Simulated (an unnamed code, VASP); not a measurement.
**Cross-check of Al18Ge24O35 (amorphous Al2O3 against Ge(100), 7.6 A) between VASP and the unnamed code**

One calculation is typed for both programs; each brings its own data sets. How far apart do they land? Of the first pair: The structure shown is the start of the unnamed-code relaxation below; VASP solves that cell, so the two are compared at the walk's first step.

Main program and level: unnamed code; plane waves, with VASP 6.6.1 beside it; PBE.

### Step 1. The structure

The cell holds 154 atoms: 48 Ge, 36 Al and 70 O. Its edges and angles: a = 11.440 Å, b = 11.440 Å, c = 17.503 Å, α = 90.0°, β = 90.0°, γ = 90.0°. It derives from Ge (6 planes of diamond Ge(100)). A slab of 6 planes of diamond Ge(100) (starting lattice constant a = 5.72 A), 11.44 x 11.44 A in plane. 106 atoms (36 Al, 70 O) packed at random between the slab and its periodic image at 3.05 g/cm^3 (a layer of 8.7 A) and pushed apart as soft spheres. Langevin MD at fixed cell with the MACE-MP-0b2 small potential (Batatia et al., arXiv:2401.00096), steps of 1.5 fs: 0.63 ps at 3000 K with the crystal held, 3000 to 600 K in 1.8 ps with the crystal held, 600 to 300 K in 0.9 ps with its inner planes held; soft walls kept the melt out of the crystal while it was held. Then all atoms and the cell's height relaxed. The structure's axis is c.

### Step 2. The unnamed code: relaxation, PBE

The unnamed code runs on its default PAW (the set named soft_2) files.

The two programs are compared at the cell with which this relaxation starts, whose forces are those of its first step.

The input, input.yaml:

```yaml
crystal:
  lattice:
    - [11.44, 0.0, 0.0]
    - [0.0, 11.44, 0.0]
    - [0.0, 0.0, 17.503]
  atoms:
    - { symbol: Ge, position: [0.00498, 0.99776, 0.28993] }
    - { symbol: Ge, position: [0.15201, 0.1186, 0.04263] }
    - { symbol: Ge, position: [0.01736, 0.25431, 0.12531] }
    - { symbol: Ge, position: [0.14431, 0.37879, 0.20501] }
    - { symbol: Ge, position: [0.27578, 0.98559, 0.12069] }
    - { symbol: Ge, position: [0.38105, 0.12266, 0.2075] }
    - { symbol: Ge, position: [0.25082, 0.23956, 0.29259] }
    - { symbol: Ge, position: [0.44458, 0.39651, 0.04735] }
    - { symbol: Ge, position: [0.12576, 0.11134, 0.38097] }
    - { symbol: Ge, position: [0.97901, 0.22934, 0.45999] }
    - { symbol: Ge, position: [0.22911, 0.95983, 0.46821] }
    - { symbol: Ge, position: [0.36983, 0.36969, 0.37651] }
    - { symbol: Ge, position: [0.00724, 0.49642, 0.28702] }
    - { symbol: Ge, position: [0.14726, 0.65428, 0.03791] }
    - { symbol: Ge, position: [0.00178, 0.75946, 0.12172] }
    - { symbol: Ge, position: [0.13516, 0.87809, 0.20575] }
    - { symbol: Ge, position: [0.27276, 0.50446, 0.11737] }
    - { symbol: Ge, position: [0.37827, 0.62004, 0.21735] }
    - { symbol: Ge, position: [0.2469, 0.7455, 0.29238] }
    - { symbol: Ge, position: [0.39306, 0.83552, 0.03513] }
    - { symbol: Ge, position: [0.13386, 0.60913, 0.37543] }
    - { symbol: Ge, position: [0.01745, 0.76601, 0.4787] }
    - { symbol: Ge, position: [0.22764, 0.42824, 0.4781] }
    - { symbol: Ge, position: [0.37095, 0.87177, 0.37352] }
    - { symbol: Ge, position: [0.49821, 0.99744, 0.29344] }
    - { symbol: Ge, position: [0.65999, 0.15423, 0.0484] }
    - { symbol: Ge, position: [0.5185, 0.25211, 0.1371] }
    - { symbol: Ge, position: [0.62891, 0.39002, 0.21996] }
    - { symbol: Ge, position: [0.75431, 0.01439, 0.13691] }
    - { symbol: Ge, position: [0.88851, 0.13891, 0.2125] }
[... 118 atom lines left out ...]
    - { symbol: O, position: [0.78276, 0.24852, 0.00473] }
    - { symbol: O, position: [0.64618, 0.09842, 0.94763] }
    - { symbol: O, position: [0.2187, 0.27076, 0.52212] }
    - { symbol: O, position: [0.85038, 0.86253, 0.7999] }
    - { symbol: O, position: [0.97823, 0.89497, 0.53465] }
    - { symbol: O, position: [0.37156, 0.31937, 0.7867] }
kpoints:
  mp_grid: { grid: [1, 1, 1] }
hamiltonian:
  xc: pbe
scf:
  occupations: { method: fermi_dirac, width: 0.025 }
output:
  forces: true
relax:
  f_tol: 0.08
  max_steps: 90
  cell: { fix: [a, b, alpha, beta, gamma] }
```

On the command line:

```sh
$ dft run input.yaml --threads 8 --pin off --max-ram 15872MiB --backend cpu --events-out ev --progress --plain --runs-dir out
```

Numbers of over 12 decimals in the logs are rounded to 6 here.

The log of the run:

```text
Engine: dft, aarch64-unknown-linux-gnu
Pseudopotentials: kind: paw
Pseudopotential: Ge, paw, valence charge 14, recommended cutoff 420 eV (normal), Ge.paw
Pseudopotential: Al, paw, valence charge 3, recommended cutoff 420 eV (normal), Al.paw
Pseudopotential: O, paw, valence charge 6, recommended cutoff 420 eV (normal), O.paw
Functional definition: PBE
  parameter kappa = 0.804
  parameter beta = 0.066725
  exchange = pbe_x(kappa = kappa, mu = beta*pi^2/3)
  correlation = pbe_c(beta = beta)
Crystal: 154 atoms, lattice volume = 2290.681 Å³
Basis set: ecut = 420 eV, 44739 PW (Γ), exchange–correlation on 160×160×240 points (8 copies of the dense FFT grid, shifted against one another)
Bands: 754, of which v1, the nominal top of the filled ones, is band 600 counted from 1 (599 counted from 0)
Symmetry: 1 space group operations
Space group: P1 (ITA 1), of the structure as read, at distance tolerance 1.3e-4 Å
k-points: 1
Non-local potential: Ge, projectors of the file, l = 0: 2, l = 1: 2, l = 2: 3, l = 3: 1
Non-local potential: Al, projectors of the file, l = 0: 2, l = 1: 2, l = 2: 1
Non-local potential: O, projectors of the file, l = 0: 2, l = 1: 2, l = 2: 1
PAW form: soft (Blöchl's): semilocal exchange-correlation on the pseudo side does not see the compensation charge
PAW one-centre angular grid: Ge, 590 points (default); XC on 64 Gauss nodes
PAW one-centre angular grid: Al, 110 points (default); XC on 64 Gauss nodes
PAW one-centre angular grid: O, 110 points (default); XC on 64 Gauss nodes
Initial density: superposition of atomic densities (neutral atoms: chi_scale 0, normalization atom), corrected by the library's trained network
Initial wavefunctions: pseudopotential atomic-orbital guess
Functional: x = pbe(κ = 0.804, μ = 0.219515), c = pbe(β = 0.066725)
SCF iter   1: F=—  HF=-265334.394294 eV  |F-HF|=—  |Δ(HF+E_count)|=         —  Δρ=3.90e-3  dr2=9.98e-1  ethr=1.77e-3  ⟨swp⟩=6.0  Hψ=2985  notcnv=0  defer=52
preconditioner: auto → LDOS  [insulator: Δε(μ)=0.119 eV  Ē_g=19.275 eV  σ=0.025 eV  W_gap=0.83  n_scr=576 (ndim 8)  ℏωp=26.9 eV  f_vac=0.078  D(μ)=12.43/eV (n_scr^D=36)  ε∞_Penn≈2.9  β→1.0]
SCF iter   2: F=—  HF=-265334.475199 eV  |F-HF|=—  |Δ(HF+E_count)|=   8.09e-2  Δρ=4.77e-3  dr2=1.26e0  ethr=8.32e-5  ⟨swp⟩=3.0  Hψ=1478  notcnv=0  defer=146
SCF iter   3: F=—  HF=-265334.261430 eV  |F-HF|=—  |Δ(HF+E_count)|=   2.14e-1  Δρ=2.42e-3  dr2=1.57e-1  ethr=8.32e-5  ⟨swp⟩=2.0  Hψ=971  notcnv=0  defer=146
SCF iter   4: F=—  HF=-265334.229397 eV  |F-HF|=—  |Δ(HF+E_count)|=   3.20e-2  Δρ=6.83e-4  dr2=2.03e-2  ethr=1.30e-5  ⟨swp⟩=2.0  Hψ=1163  notcnv=0  defer=146
SCF iter   5: F=—  HF=-265334.226767 eV  |F-HF|=—  |Δ(HF+E_count)|=   2.63e-3  Δρ=3.41e-4  dr2=6.09e-3  ethr=1.69e-6  ⟨swp⟩=2.0  Hψ=952  notcnv=0  defer=146
SCF iter   6: F=—  HF=-265334.226262 eV  |F-HF|=—  |Δ(HF+E_count)|=   5.05e-4  Δρ=2.43e-4  dr2=2.59e-3  ethr=5.08e-7  ⟨swp⟩=2.0  Hψ=951  notcnv=0  defer=146
SCF iter   7: F=—  HF=-265334.225917 eV  |F-HF|=—  |Δ(HF+E_count)|=   3.45e-4  Δρ=1.14e-4  dr2=6.63e-4  ethr=2.16e-7  ⟨swp⟩=2.0  Hψ=951  notcnv=0  defer=146
SCF iter   8: F=—  HF=-265334.225824 eV  |F-HF|=—  |Δ(HF+E_count)|=   9.28e-5  Δρ=6.28e-5  dr2=1.85e-4  ethr=5.52e-8  ⟨swp⟩=2.0  Hψ=847  notcnv=0  defer=146
SCF iter   9: F=—  HF=-265334.225803 eV  |F-HF|=—  |Δ(HF+E_count)|=   2.12e-5  Δρ=3.83e-5  dr2=5.70e-5  ethr=1.54e-8  ⟨swp⟩=2.0  Hψ=949  notcnv=0  defer=146
SCF iter  10: F=—  HF=-265334.225550 eV  |F-HF|=—  |Δ(HF+E_count)|=   2.53e-4  Δρ=2.24e-5  dr2=1.88e-5  ethr=4.75e-9  ⟨swp⟩=2.0  Hψ=969  notcnv=0  defer=146
SCF iter  11: F=—  HF=-265334.225549 eV  |F-HF|=—  |Δ(HF+E_count)|=   1.05e-6  Δρ=1.29e-5  dr2=5.94e-6  ethr=1.57e-9  ⟨swp⟩=2.0  Hψ=918  notcnv=0  defer=146
SCF iter  12: F=—  HF=-265334.225549 eV  |F-HF|=—  |Δ(HF+E_count)|=   2.74e-7  Δρ=7.66e-6  dr2=1.97e-6  ethr=4.95e-10  ⟨swp⟩=2.0  Hψ=949  notcnv=0  defer=146
SCF iter  13: F=—  HF=-265334.225549 eV  |F-HF|=—  |Δ(HF+E_count)|=   1.89e-7  Δρ=4.27e-6  dr2=7.08e-7  ethr=1.64e-10  ⟨swp⟩=2.0  Hψ=952  notcnv=0  defer=146
SCF iter  14: F=—  HF=-265334.225549 eV  |F-HF|=—  |Δ(HF+E_count)|=   1.20e-8  Δρ=2.40e-6  dr2=2.30e-7  ethr=5.90e-11  ⟨swp⟩=2.0  Hψ=866  notcnv=0  defer=146
SCF iter  15: F=-265334.225549 eV  HF=-265334.225549 eV  |F-HF|=5.66e-8  |Δ(HF+E_count)|=   1.40e-8  Δρ=1.36e-6  dr2=7.81e-8  ethr=8.33e-12  ⟨swp⟩=3.0  Hψ=1719  notcnv=0
SCF 1 converged in 15 iterations: F = -265334.225549 eV  dr2 = 7.81e-8
  greatest PAW one-centre occupation: 0.999 electrons in one spin orbital (limit 2), on the Ge atom at site 46 (counted from 0), in its partial waves of l = 2
[...]
- { symbol: Ge, position: [0.880172, 0.866653, 0.375540] }
    - { symbol: Al, position: [0.740471, 0.983323, 0.755589] }
    - { symbol: Al, position: [0.691612, 0.671125, 0.629916] }
    - { symbol: Al, position: [0.977852, 0.936148, 0.736940] }
    - { symbol: Al, position: [0.533835, 0.0054428, 0.900534] }
    - { symbol: Al, position: [0.937616, 0.566698, 0.915976] }
    - { symbol: Al, position: [0.531203, 0.213883, 0.635617] }
    - { symbol: Al, position: [0.697885, 0.279949, 0.758244] }
    - { symbol: Al, position: [0.864137, 0.897579, 0.600294] }
    - { symbol: Al, position: [0.00383581, 0.036743, 0.903548] }
    - { symbol: Al, position: [0.079697, 0.731217, 0.668041] }
    - { symbol: Al, position: [0.344082, 0.438644, 0.650483] }
    - { symbol: Al, position: [0.113028, 0.324668, 0.600533] }
    - { symbol: Al, position: [0.341044, 0.380905, 0.885537] }
    - { symbol: Al, position: [0.633730, 0.894857, 0.589382] }
    - { symbol: Al, position: [0.548191, 0.830297, 0.751152] }
    - { symbol: Al, position: [0.037422, 0.342609, 0.888849] }
    - { symbol: Al, position: [0.517549, 0.612387, 0.888264] }
    - { symbol: Al, position: [0.934822, 0.191554, 0.777960] }
    - { symbol: Al, position: [0.411902, 0.177771, 0.766304] }
    - { symbol: Al, position: [0.870092, 0.842642, 0.897981] }
    - { symbol: Al, position: [0.840550, 0.273928, 0.608504] }
    - { symbol: Al, position: [0.330779, 0.149349, 0.570906] }
    - { symbol: Al, position: [0.210627, 0.304604, 0.772835] }
    - { symbol: Al, position: [0.160080, 0.789503, 0.901434] }
[...]
- { symbol: Al, position: [0.625002, 0.411835, 0.605808] }
    - { symbol: Al, position: [0.647386, 0.556860, 0.771043] }
    - { symbol: Al, position: [0.265088, 0.069416, 0.866475] }
    - { symbol: Al, position: [0.977810, 0.511906, 0.559642] }
    - { symbol: Al, position: [0.230978, 0.672472, 0.549373] }
    - { symbol: Al, position: [0.397907, 0.713564, 0.653533] }
    - { symbol: Al, position: [0.882233, 0.710995, 0.760152] }
    - { symbol: Al, position: [0.294643, 0.580871, 0.790768] }
    - { symbol: O, position: [0.576966, 0.457983, 0.012018] }
    - { symbol: O, position: [0.810277, 0.496100, 0.964849] }
    - { symbol: O, position: [0.248509, 0.149360, 0.781793] }
    - { symbol: O, position: [0.552993, 0.685007, 0.800395] }
    - { symbol: O, position: [0.867687, 0.00562722, 0.677540] }
    - { symbol: O, position: [0.665950, 0.552274, 0.572036] }
    - { symbol: O, position: [0.228437, 0.712701, 0.819596] }
    - { symbol: O, position: [0.755069, 0.641738, 0.721045] }
    - { symbol: O, position: [0.011649, 0.056851, 0.796995] }
    - { symbol: O, position: [0.394229, 0.835379, 0.725841] }
    - { symbol: O, position: [0.680898, 0.259208, 0.610162] }
    - { symbol: O, position: [0.566075, 0.201328, 0.737059] }
    - { symbol: O, position: [0.848264, 1.009322, 0.916100] }
    - { symbol: O, position: [0.873278, 0.685949, 0.862762] }
    - { symbol: O, position: [0.750375, 0.789178, 0.583973] }
    - { symbol: O, position: [0.969489, 0.467189, 0.841056] }
    - { symbol: O, position: [0.743419, -0.00437955, 0.552026] }
    - { symbol: O, position: [0.235525, 0.715678, 0.648875] }
    - { symbol: O, position: [0.888837, 0.606842, 0.498017] }
    - { symbol: O, position: [0.631135, 0.936306, 0.687898] }
    - { symbol: O, position: [0.624573, 0.505741, 0.864679] }
    - { symbol: O, position: [0.068232, 0.651669, 0.569688] }
    - { symbol: O, position: [0.656367, 0.429110, 0.714261] }
    - { symbol: O, position: [0.084775, 0.415621, 0.507571] }
[...]
- { symbol: O, position: [0.152286, 0.096199, 0.939287] }
    - { symbol: O, position: [0.073633, 0.650820, 0.947425] }
    - { symbol: O, position: [0.759407, 0.275066, 0.00283444] }
    - { symbol: O, position: [0.637546, 0.103607, 0.947404] }
    - { symbol: O, position: [0.236258, 0.263592, 0.531395] }
    - { symbol: O, position: [0.843875, 0.868838, 0.792926] }
    - { symbol: O, position: [0.968742, 0.877494, 0.528243] }
    - { symbol: O, position: [0.375434, 0.329275, 0.792233] }
```

Elapsed: 18 min, on 8 threads of Arm Neoverse V1, shared host; peak memory 4.2 GiB.

### Step 3. VASP: single point, PBE, start cell, pair 1

The same cell, functional, mesh and smearing now go to VASP, with its own data sets.

Lines of VASP's logs that name or quote its potential files are left out.

The input, INCAR:

```
SYSTEM = Al18Ge24O35
PREC = Accurate
ENCUT = 520
EDIFF = 1E-06
NELM = 120
ISMEAR = -1
SIGMA = 0.025
LREAL = Auto
ALGO = Normal
GGA = PE
NBANDS = 707
LORBIT = 11
LWAVE = .FALSE.
LCHARG = .FALSE.
ISIF = 2
LASPH = .TRUE.
GGA_COMPAT = .FALSE.
EFERMI = MIDGAP
```

The input, POSCAR:

```
Al18Ge24O35
1.0
   11.4400000000      0.0000000000      0.0000000000
    0.0000000000     11.4400000000      0.0000000000
    0.0000000000      0.0000000000     17.5030000000
Ge Al O
48 36 70
Direct
    0.0049825175      0.9977622378      0.2899274410
    0.1520104895      0.1186013986      0.0426326915
    0.0173601399      0.2543094406      0.1253099469
    0.1443094406      0.3787937063      0.2050105696
    0.2757779720      0.9855944056      0.1206878821
    0.3810489510      0.1226573427      0.2075015712
    0.2508216783      0.2395629371      0.2925898417
    0.4445804196      0.3965122378      0.0473518825
    0.1257604895      0.1113374126      0.3809689767
    0.9790122378      0.2293356643      0.4599897160
    0.2291083916      0.9598339161      0.4682111638
    0.3698339161      0.3696940559      0.3765125978
    0.0072377622      0.4964160839      0.2870193681
    0.1472639860      0.6542832168      0.0379077872
    0.0017832168      0.7594580420      0.1217219905
    0.1351573427      0.8780856643      0.2057475861
    0.2727622378      0.5044580420      0.1173684511
    0.3782692308      0.6200437063      0.2173513112
    0.2468968531      0.7454982517      0.2923784494
    0.3930594406      0.8355157343      0.0351311204
    0.1338636364      0.6091258741      0.3754327830
    0.0174475524      0.7660139860      0.4787007941
    0.2276398601      0.4282430070      0.4781008970
    0.3709527972      0.8717657343      0.3735188253
    0.4982080420      0.9974388112      0.2934411244
    0.6599912587      0.1542307692      0.0483974176
    0.5184965035      0.2521066434      0.1371022110
    0.6289073427      0.3900174825      0.2199622922
    0.7543094406      0.0143881119      0.1369079586
    0.8885139860      0.1389073427      0.2125007142
[... 118 atom lines left out ...]
    0.7827622378      0.2485227273      0.0047306176
    0.6461800699      0.0984178322      0.9476318345
    0.2186975524      0.2707604895      0.5221219220
    0.8503758741      0.8625262238      0.7998971605
    0.9782342657      0.8949737762      0.5346512027
    0.3715559441      0.3193706294      0.7866994230
```

The input, KPOINTS:

```
Automatic mesh
0
Gamma
1 1 1
0 0 0
```

PAW data sets: Ge_d, Al and O (PBE family, release 64).

On the command line:

```sh
$ export OMP_NUM_THREADS=3
$ mpirun -np 1 vasp_gam
```

The log of the run:

```text
[banner, memory and clock lines left out]
running    1 mpi-ranks, on    1 nodes
[...]
Offloading initialized ...    1 GPUs detected
[...]
LDA part: xc-table for (Slater+PW92), standard interpolation
 POSCAR, INCAR and KPOINTS ok, starting setup
[...]
entering main loop
       N       E                     dE             d eps       ncg     rms          rms(c)
DAV:   1     0.383896449303E+05    0.38390E+05   -0.36623E+05  1510   0.436E+03
DAV:   2     0.806349689954E+04   -0.30326E+05   -0.29119E+05  1414   0.112E+03
DAV:   3     0.261056671563E+03   -0.78024E+04   -0.73885E+04  1518   0.372E+02
DAV:   4    -0.101675568014E+04   -0.12778E+04   -0.12350E+04  1681   0.156E+02
[...]
DAV:  20    -0.978994806905E+03   -0.22873E-04   -0.27819E-04  1908   0.420E-02    0.726E-03
DAV:  21    -0.978994812010E+03   -0.51049E-05   -0.45958E-05  1588   0.218E-02    0.440E-03
DAV:  22    -0.978994812979E+03   -0.96890E-06   -0.86346E-06  1108   0.119E-02
   1 F= -.97899481E+03 E0= -.97896700E+03  d E =-.556255E-01
```

(Part 1 of 2 ends here.)

[Lines on the potential files, build, host, timing and source positions are cut from VASP's logs without a mark.]

[Logs are printed without paths, hosts, clocks, repeated set-up lines and the standing remarks that a program may print on its own settings, such as how far it seeks lower states.]

[Hosts, paths, dates, database ids (printed as entryN), source tags and the programs' standing remarks are cut or masked in the printed files.]

[VASP runs that did not converge can be left out without a line of their own.]
